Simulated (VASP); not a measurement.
# Which magnetic order does MnSb take?, part 3 of 3

Aim: compare collinear orders of MnSb. The start is a cell from a database of measured crystal structures.

VASP 6.6.1, plane waves and PAW; the level of theory is named at each step.

Still holding for the runs below: The k-mesh is coarse for a metal.

So far, largest spin moment in the PAW sphere (μB): step 2 (relax in the ferromagnetic state, PBE) 3.29; step 4 (magnetic order, start order AFM 1, signs ++--, PBE, from moments of both signs) 3.18. The relaxed cell has a = 4.104, c = 5.632 Å (conventional setting).

The database entry behind the starting cell differs from later determinations by our own check (a about 0.5 % long), so it need not match the best structure at ambient conditions.

## (5) Magnetic order, start order AFM 2, signs +-+-

Level of this step: PBE, spin-polarised, from moments of both signs; plane waves and PAW (Sb, Mn) (VASP).

The input, INCAR:

```
SYSTEM = MnSb
PREC = Accurate
ENCUT = 350
EDIFF = 1E-06
NELM = 150
ISMEAR = 0
SIGMA = 0.05
LREAL = .FALSE.
ALGO = Normal
GGA = PE
NBANDS = 38
ISPIN = 2
MAGMOM = 0 0 0 0 4 -4 4 -4
LASPH = .TRUE.
LMAXMIX = 4
LORBIT = 11
LWAVE = .FALSE.
LCHARG = .FALSE.
AMIX = 0.2
BMIX = 1E-04
AMIX_MAG = 0.8
BMIX_MAG = 1E-04
```

The input, POSCAR:

```
MnSb
1.0
    4.1036164698      0.0000000000      0.0000000000
   -2.0518082349      3.5538361103      0.0000000000
    0.0000000000      0.0000000000     11.2632885427
Sb Mn
4 4
Direct
    0.6666666667      0.3333333333      0.3750000000
    0.6666666667      0.3333333333      0.8750000000
    0.3333333333      0.6666666667      0.1250000000
    0.3333333333      0.6666666667      0.6250000000
    0.0000000000      0.0000000000      0.2500000000
    0.0000000000      0.0000000000      0.7500000000
    0.0000000000      0.0000000000      0.0000000000
    0.0000000000      0.0000000000      0.5000000000
```

The input, KPOINTS:

```
Automatic mesh
0
Gamma
5 5 2
0 0 0
```

PAW data sets: Sb and Mn (PBE family, release 64).

Launch:

```console
mpirun -np 1 vasp_std
```

The program printed:

```text
[... set-up lines as in an earlier step ...]
 entering main loop
       N       E                     dE             d eps       ncg     rms          rms(c)
DAV:   1     0.300216079938E+03    0.30022E+03   -0.13067E+04  1520   0.858E+02
DAV:   2    -0.287217464204E+02   -0.32894E+03   -0.30766E+03  1520   0.283E+02
DAV:   3    -0.554662532837E+02   -0.26745E+02   -0.24398E+02  2226   0.904E+01
DAV:   4    -0.566009769500E+02   -0.11347E+01   -0.11182E+01  2320   0.226E+01
[...]
DAV:  16    -0.525745743774E+02   -0.43020E-05   -0.42037E-06  1600   0.198E-02    0.129E-02
DAV:  17    -0.525745760903E+02   -0.17129E-05   -0.18853E-06  1332   0.162E-02    0.490E-03
DAV:  18    -0.525745762096E+02   -0.11928E-06   -0.77142E-07  1084   0.849E-03
   1 F= -.52574576E+02 E0= -.52571590E+02  d E =-.597214E-02  mag=     0.0000
```

Elapsed: 80 s, on 1 MPI rank of AMD EPYC 9R45, shared host; peak memory 0.25 GiB.

Parts of OUTCAR (step 5):

```text
  Total       -2.2385377     -2.2385377     -3.9720867      0.0000000      0.0000000     -0.0000000
  in kB      -21.8346190    -21.8346190    -38.7435962      0.0000000      0.0000000     -0.0000000
  external PRESSURE =     -27.4709448 kB  Pullay stress =       0.0000000 kB

 POSITION                                       TOTAL-FORCE (eV/Angst)
 -----------------------------------------------------------------------------------
      2.05181      1.18461      4.22373        -0.000000     -0.000000      0.000000
      2.05181      1.18461      9.85538        -0.000000     -0.000000      0.000000
     -0.00000      2.36922      1.40791        -0.000000      0.000000      0.000000
     -0.00000      2.36922      7.03956         0.000000      0.000000      0.000000
      0.00000      0.00000      2.81582         0.000000     -0.000000      0.025074
      0.00000      0.00000      8.44747         0.000000     -0.000000      0.025074
      0.00000      0.00000      0.00000         0.000000     -0.000000     -0.025074
      0.00000      0.00000      5.63164         0.000000     -0.000000     -0.025074
 -----------------------------------------------------------------------------------
    total drift:                                0.000000      0.000000     -0.000000

  FREE ENERGIE OF THE ION-ELECTRON SYSTEM (eV)
  ---------------------------------------------------
  free  energy   TOTEN  =       -52.5745762096 eV

  energy  without entropy=      -52.5686040686  energy(sigma->0) =      -52.57159014

 magnetization (x)
# of ion       s       p       d       tot
------------------------------------------
    1        0.000   0.000   0.000   0.000
    2        0.000   0.000   0.000   0.000
    3        0.009  -0.137   0.005  -0.122
    4       -0.009   0.137  -0.005   0.122
    5        0.040   0.033   3.025   3.097
    6       -0.040  -0.033  -3.025  -3.097
    7        0.040   0.033   3.025   3.097
    8       -0.040  -0.033  -3.025  -3.097
--------------------------------------------------
tot          0.000  -0.000  -0.000  -0.000

[... 2 parts as in an earlier step ...]

[... 1 further part left out ...]
[key lines of the parts left out:]
E-fermi :   7.3311
```

Spin moment in the PAW sphere by atom:

```
atom  spin moment in the PAW sphere (μB)
 Sb1                                0.00
 Sb2                                0.00
 Sb3                               -0.12
 Sb4                                0.12
 Mn5                                3.10
 Mn6                               -3.10
 Mn7                                3.10
 Mn8                               -3.10
```

The largest moment at the end is 3.10 μB, and the moments of the cell sum to 0.00 μB.

## (6) Magnetic order, start order ferri 3, signs +++-

INCAR, as its differences from that of step 5:

```diff
@@ -12,3 +12,3 @@
 ISPIN = 2
-MAGMOM = 0 0 0 0 4 -4 4 -4
+MAGMOM = 0 0 0 0 4 4 4 -4
 LASPH = .TRUE.
```

POSCAR is that of step 5.

KPOINTS is that of step 5.

Launch:

```console
mpirun -np 1 vasp_std
```

The program printed:

```text
[... set-up lines as in an earlier step ...]
 entering main loop
       N       E                     dE             d eps       ncg     rms          rms(c)
DAV:   1     0.300421319898E+03    0.30042E+03   -0.13314E+04  1520   0.862E+02
DAV:   2    -0.286978601297E+02   -0.32912E+03   -0.30992E+03  1520   0.283E+02
DAV:   3    -0.552997832857E+02   -0.26602E+02   -0.24597E+02  2256   0.894E+01
DAV:   4    -0.564437904964E+02   -0.11440E+01   -0.11280E+01  2272   0.224E+01
[...]
DAV:  19    -0.524952568790E+02    0.33559E-05   -0.78750E-06  1946   0.246E-02    0.140E-02
DAV:  20    -0.524952553795E+02    0.14995E-05   -0.20290E-06  1104   0.179E-02    0.651E-03
DAV:  21    -0.524952551142E+02    0.26530E-06   -0.96402E-07  1000   0.783E-03
   1 F= -.52495255E+02 E0= -.52490350E+02  d E =-.980937E-02  mag=     6.5988
```

The job ended after 95 s (1 MPI rank; peak memory 0.25 GiB).

OUTCAR, selected parts (step 6):

```text
  Total       -1.8480856     -1.8480856     -1.0142946      0.0000000      0.0000000      0.0000000
  in kB      -18.0261632    -18.0261632     -9.8933944      0.0000000      0.0000000      0.0000000
  external PRESSURE =     -15.3152403 kB  Pullay stress =       0.0000000 kB

 POSITION                                       TOTAL-FORCE (eV/Angst)
 -----------------------------------------------------------------------------------
      2.05181      1.18461      4.22373         0.000000      0.000000      0.016693
      2.05181      1.18461      9.85538         0.000000      0.000000      0.049657
     -0.00000      2.36922      1.40791         0.000000      0.000000     -0.049657
     -0.00000      2.36922      7.03956        -0.000000     -0.000000     -0.016693
      0.00000      0.00000      2.81582        -0.000000     -0.000000      0.047686
      0.00000      0.00000      8.44747        -0.000000      0.000000     -0.047686
      0.00000      0.00000      0.00000        -0.000000      0.000000      0.000000
      0.00000      0.00000      5.63164        -0.000000      0.000000      0.000000
 -----------------------------------------------------------------------------------
    total drift:                               -0.000000      0.000000      0.000000

  FREE ENERGIE OF THE ION-ELECTRON SYSTEM (eV)
  ---------------------------------------------------
  free  energy   TOTEN  =       -52.4952551142 eV

  energy  without entropy=      -52.4854457395  energy(sigma->0) =      -52.49035043

 magnetization (x)
# of ion       s       p       d       tot
------------------------------------------
    1        0.000  -0.004   0.000  -0.003
    2        0.009  -0.126   0.006  -0.112
    3        0.009  -0.126   0.006  -0.112
    4        0.000  -0.004   0.000  -0.003
    5        0.038   0.034   3.153   3.224
    6        0.038   0.034   3.153   3.224
    7        0.039   0.029   3.144   3.212
    8       -0.041  -0.042  -2.972  -3.055
--------------------------------------------------
tot          0.092  -0.206   6.489   6.375

[... 2 parts as in an earlier step ...]

[... 1 further part left out ...]
[key lines of the parts left out:]
E-fermi :   7.2488
```

The largest moment at the end is 3.22 μB, and the moments of the cell sum to 6.60 μB.

## (7) The series together

Times are for 1 MPI rank of AMD EPYC 9R45, shared host. The series side by side:

```
no.  start order  energy at zero smearing less the lowest (eV)  moment of the cell, from the last line of the log (μB)  time  memory (GiB)
  1           fm                                             0                                                   13.11  77 s          0.25
  2        afm 1                                        0.4023                                                       0  81 s          0.25
  3        afm 2                                        0.1314                                                       0  80 s          0.25
  4      ferri 3                                        0.2126                                                   6.599  95 s          0.25
```

## (8) No spin polarisation

This step: PBE, no spin polarisation; plane waves and PAW (Sb, Mn) (VASP 6.6.1).

A run without spin shows what magnetism as such gains.

INCAR, as its differences from that of step 6:

```diff
@@ -10,7 +10,4 @@
 GGA = PE
-NBANDS = 38
-ISPIN = 2
-MAGMOM = 0 0 0 0 4 4 4 -4
+NBANDS = 32
 LASPH = .TRUE.
-LMAXMIX = 4
 LORBIT = 11
```

POSCAR is that of step 6.

KPOINTS is that of step 6.

Launch:

```console
mpirun -np 1 vasp_std
```

The program printed:

```text
[... set-up lines as in an earlier step ...]
 entering main loop
       N       E                     dE             d eps       ncg     rms          rms(c)
DAV:   1     0.303561438929E+03    0.30356E+03   -0.13266E+04   640   0.102E+03
DAV:   2    -0.209606679332E+02   -0.32452E+03   -0.30977E+03   640   0.341E+02
DAV:   3    -0.528036963935E+02   -0.31843E+02   -0.28905E+02  1064   0.104E+02
DAV:   4    -0.545886937433E+02   -0.17850E+01   -0.16589E+01  1048   0.299E+01
DAV:   5    -0.546468024346E+02   -0.58109E-01   -0.57336E-01  1040   0.530E+00    0.214E+01
DAV:   6    -0.517111027866E+02    0.29357E+01   -0.68494E+01  1008   0.760E+01    0.122E+01
DAV:   7    -0.496493838851E+02    0.20617E+01   -0.13881E+01  1016   0.388E+01    0.720E+00
DAV:   8    -0.494675762367E+02    0.18181E+00   -0.65357E-01   896   0.622E+00    0.379E+00
DAV:   9    -0.493753383292E+02    0.92238E-01   -0.49164E-01   968   0.736E+00    0.964E-01
DAV:  10    -0.493762500040E+02   -0.91167E-03   -0.17160E-02   984   0.777E-01    0.677E-01
DAV:  11    -0.493738511492E+02    0.23989E-02   -0.12131E-02   816   0.118E+00    0.274E-01
DAV:  12    -0.493738196116E+02    0.31538E-04   -0.46749E-04   968   0.187E-01    0.238E-01
DAV:  13    -0.493736698325E+02    0.14978E-03   -0.42727E-04  1072   0.156E-01    0.100E-01
DAV:  14    -0.493736633140E+02    0.65185E-05   -0.43550E-05  1040   0.404E-02    0.222E-02
DAV:  15    -0.493736592453E+02    0.40687E-05   -0.32101E-06   624   0.242E-02    0.136E-02
DAV:  16    -0.493736587949E+02    0.45039E-06   -0.23128E-06   528   0.161E-02
   1 F= -.49373659E+02 E0= -.49363248E+02  d E =-.208215E-01
```

It took 33 s on 1 MPI rank; peak memory 0.2 GiB.

OUTCAR, selected parts (step 8):

```text
   k-points           NKPTS =     10   k-points in BZ     NKDIM =     10   number of bands    NBANDS=     32

   NELECT =      48.0000    total number of electrons

 E-fermi :   6.7768

 k-point     1 :       0.0000    0.0000    0.0000
  band No.  band energies     occupation
    ...
     18       6.2357      2.00000
     19       6.2357      2.00000
     20       6.2357      2.00000
     21       6.2915      2.00000
     22       6.2915      2.00000
     23       7.0029      0.00000
     24       7.0029      0.00000
     25       7.2823      0.00000
     26       7.2823      0.00000
     27       7.7788      0.00000
    ...

  Total      -11.3632777    -11.3632777    -20.5636651      0.0000000      0.0000000      0.0000000
  in kB     -110.8370181   -110.8370181   -200.5772788      0.0000000      0.0000000      0.0000000
  external PRESSURE =    -140.7504384 kB  Pullay stress =       0.0000000 kB

 POSITION                                       TOTAL-FORCE (eV/Angst)
 -----------------------------------------------------------------------------------
      2.05181      1.18461      4.22373         0.000000     -0.000000      0.000000
      2.05181      1.18461      9.85538         0.000000      0.000000      0.000000
     -0.00000      2.36922      1.40791        -0.000000      0.000000      0.000000
     -0.00000      2.36922      7.03956        -0.000000      0.000000      0.000000
      0.00000      0.00000      2.81582        -0.000000     -0.000000      0.000000
      0.00000      0.00000      8.44747        -0.000000     -0.000000      0.000000
      0.00000      0.00000      0.00000        -0.000000     -0.000000     -0.000000
      0.00000      0.00000      5.63164        -0.000000     -0.000000     -0.000000
 -----------------------------------------------------------------------------------
    total drift:                               -0.000000      0.000000      0.000000

  FREE ENERGIE OF THE ION-ELECTRON SYSTEM (eV)
  ---------------------------------------------------
  free  energy   TOTEN  =       -49.3736587949 eV

  energy  without entropy=      -49.3528372807  energy(sigma->0) =      -49.36324804

[... 8 parts as in an earlier step ...]

[... 8 further parts left out ...]
```

This run has no spin polarisation, so a moment on Mn, if there is one, isn't seen.

This step gave:

| Quantity | Value |
| --- | --- |
| electronic cycles | 16 |
| free energy (TOTEN) | -49.37 eV |
| energy at zero smearing | -49.36 eV |
| Fermi energy | 6.777 eV |

Energy at zero smearing: -49.36325 eV.

## (9) Summary

This step: collinear magnetic orders, PBE; plane waves and PAW (VASP 6.6.1).

No new run; the numbers come from the runs before.

This step gave:

```
mean moment in the lowest run         : 3.295 μB
constant fitted for the nearest pairs : 50.29 meV
```

Orders, by row:

```
  order  signs  energy above the lowest (meV/magnetic atom)  total moment (μB)  mean moment on carriers (μB)  gap on the mesh (eV)  signs at the end, of the atoms given a moment
     fm   ++++                                            0              13.11                         3.295                     0                                           ++++
  afm 1   ++--                                        100.6                  0                         3.182                     0                                           ++--
  afm 2   +-+-                                        32.84                  0                         3.097                     0                                           +-+-
ferri 3   +++-                                        53.15              6.599                         3.179                     0                                           +++-
     nm                                               834.9                  0                             0                     0                                              -
```

E = E0 - sum over pairs, each once, of J e_i.e_j with unit vectors; J > 0 favours parallel moments; fitted to the orders that kept their signs. Exchange, by row:

```
 pair  distance, in the start or the relaxed cell (Å)  J (meV)
Mn-Mn                                            2.89    50.29
```

## (10) Outcome

```
mean moment in the lowest run         : 3.29 μB
constant fitted for the nearest pairs : 50.3 meV
```

In words: The lowest run started as fm and holds 3.29 μB on average over the atoms that were given a moment; the next state, from afm 2, lies 32.8 meV a magnetic atom higher. It ends with the signs ++++ and a net moment of 13.11 μB a cell: the moments given at the start all parallel. The cell was not relaxed for each state; the pressures of the magnetic ones run from -2.7 to -0.1 GPa, which can move the order. The fit leaves 8.05 meV a magnetic atom unexplained; shells that turn over together are lumped into one constant. On this k mesh the moments and energy differences of a metal are not converged, and no denser mesh was tried, so the order found is tentative. No other collinear orders were tried, and their comparison leaves spin-orbit coupling out.

[Lines on the potential files, build, host, timing and source positions are cut from VASP's logs without a mark.]

[Logs are printed without paths, hosts, clocks, repeated set-up lines and the standing remarks that a program may print on its own settings, such as how far it seeks lower states.]

[Hosts, paths, dates, database ids (printed as entryN), source tags and the programs' standing remarks are cut or masked in the printed files.]

[In band tables of VASP the shares of atoms and orbitals are scaled to a sum of 1 inside the atoms' spheres.]

[Runs that stopped without an error message from VASP are left out.]
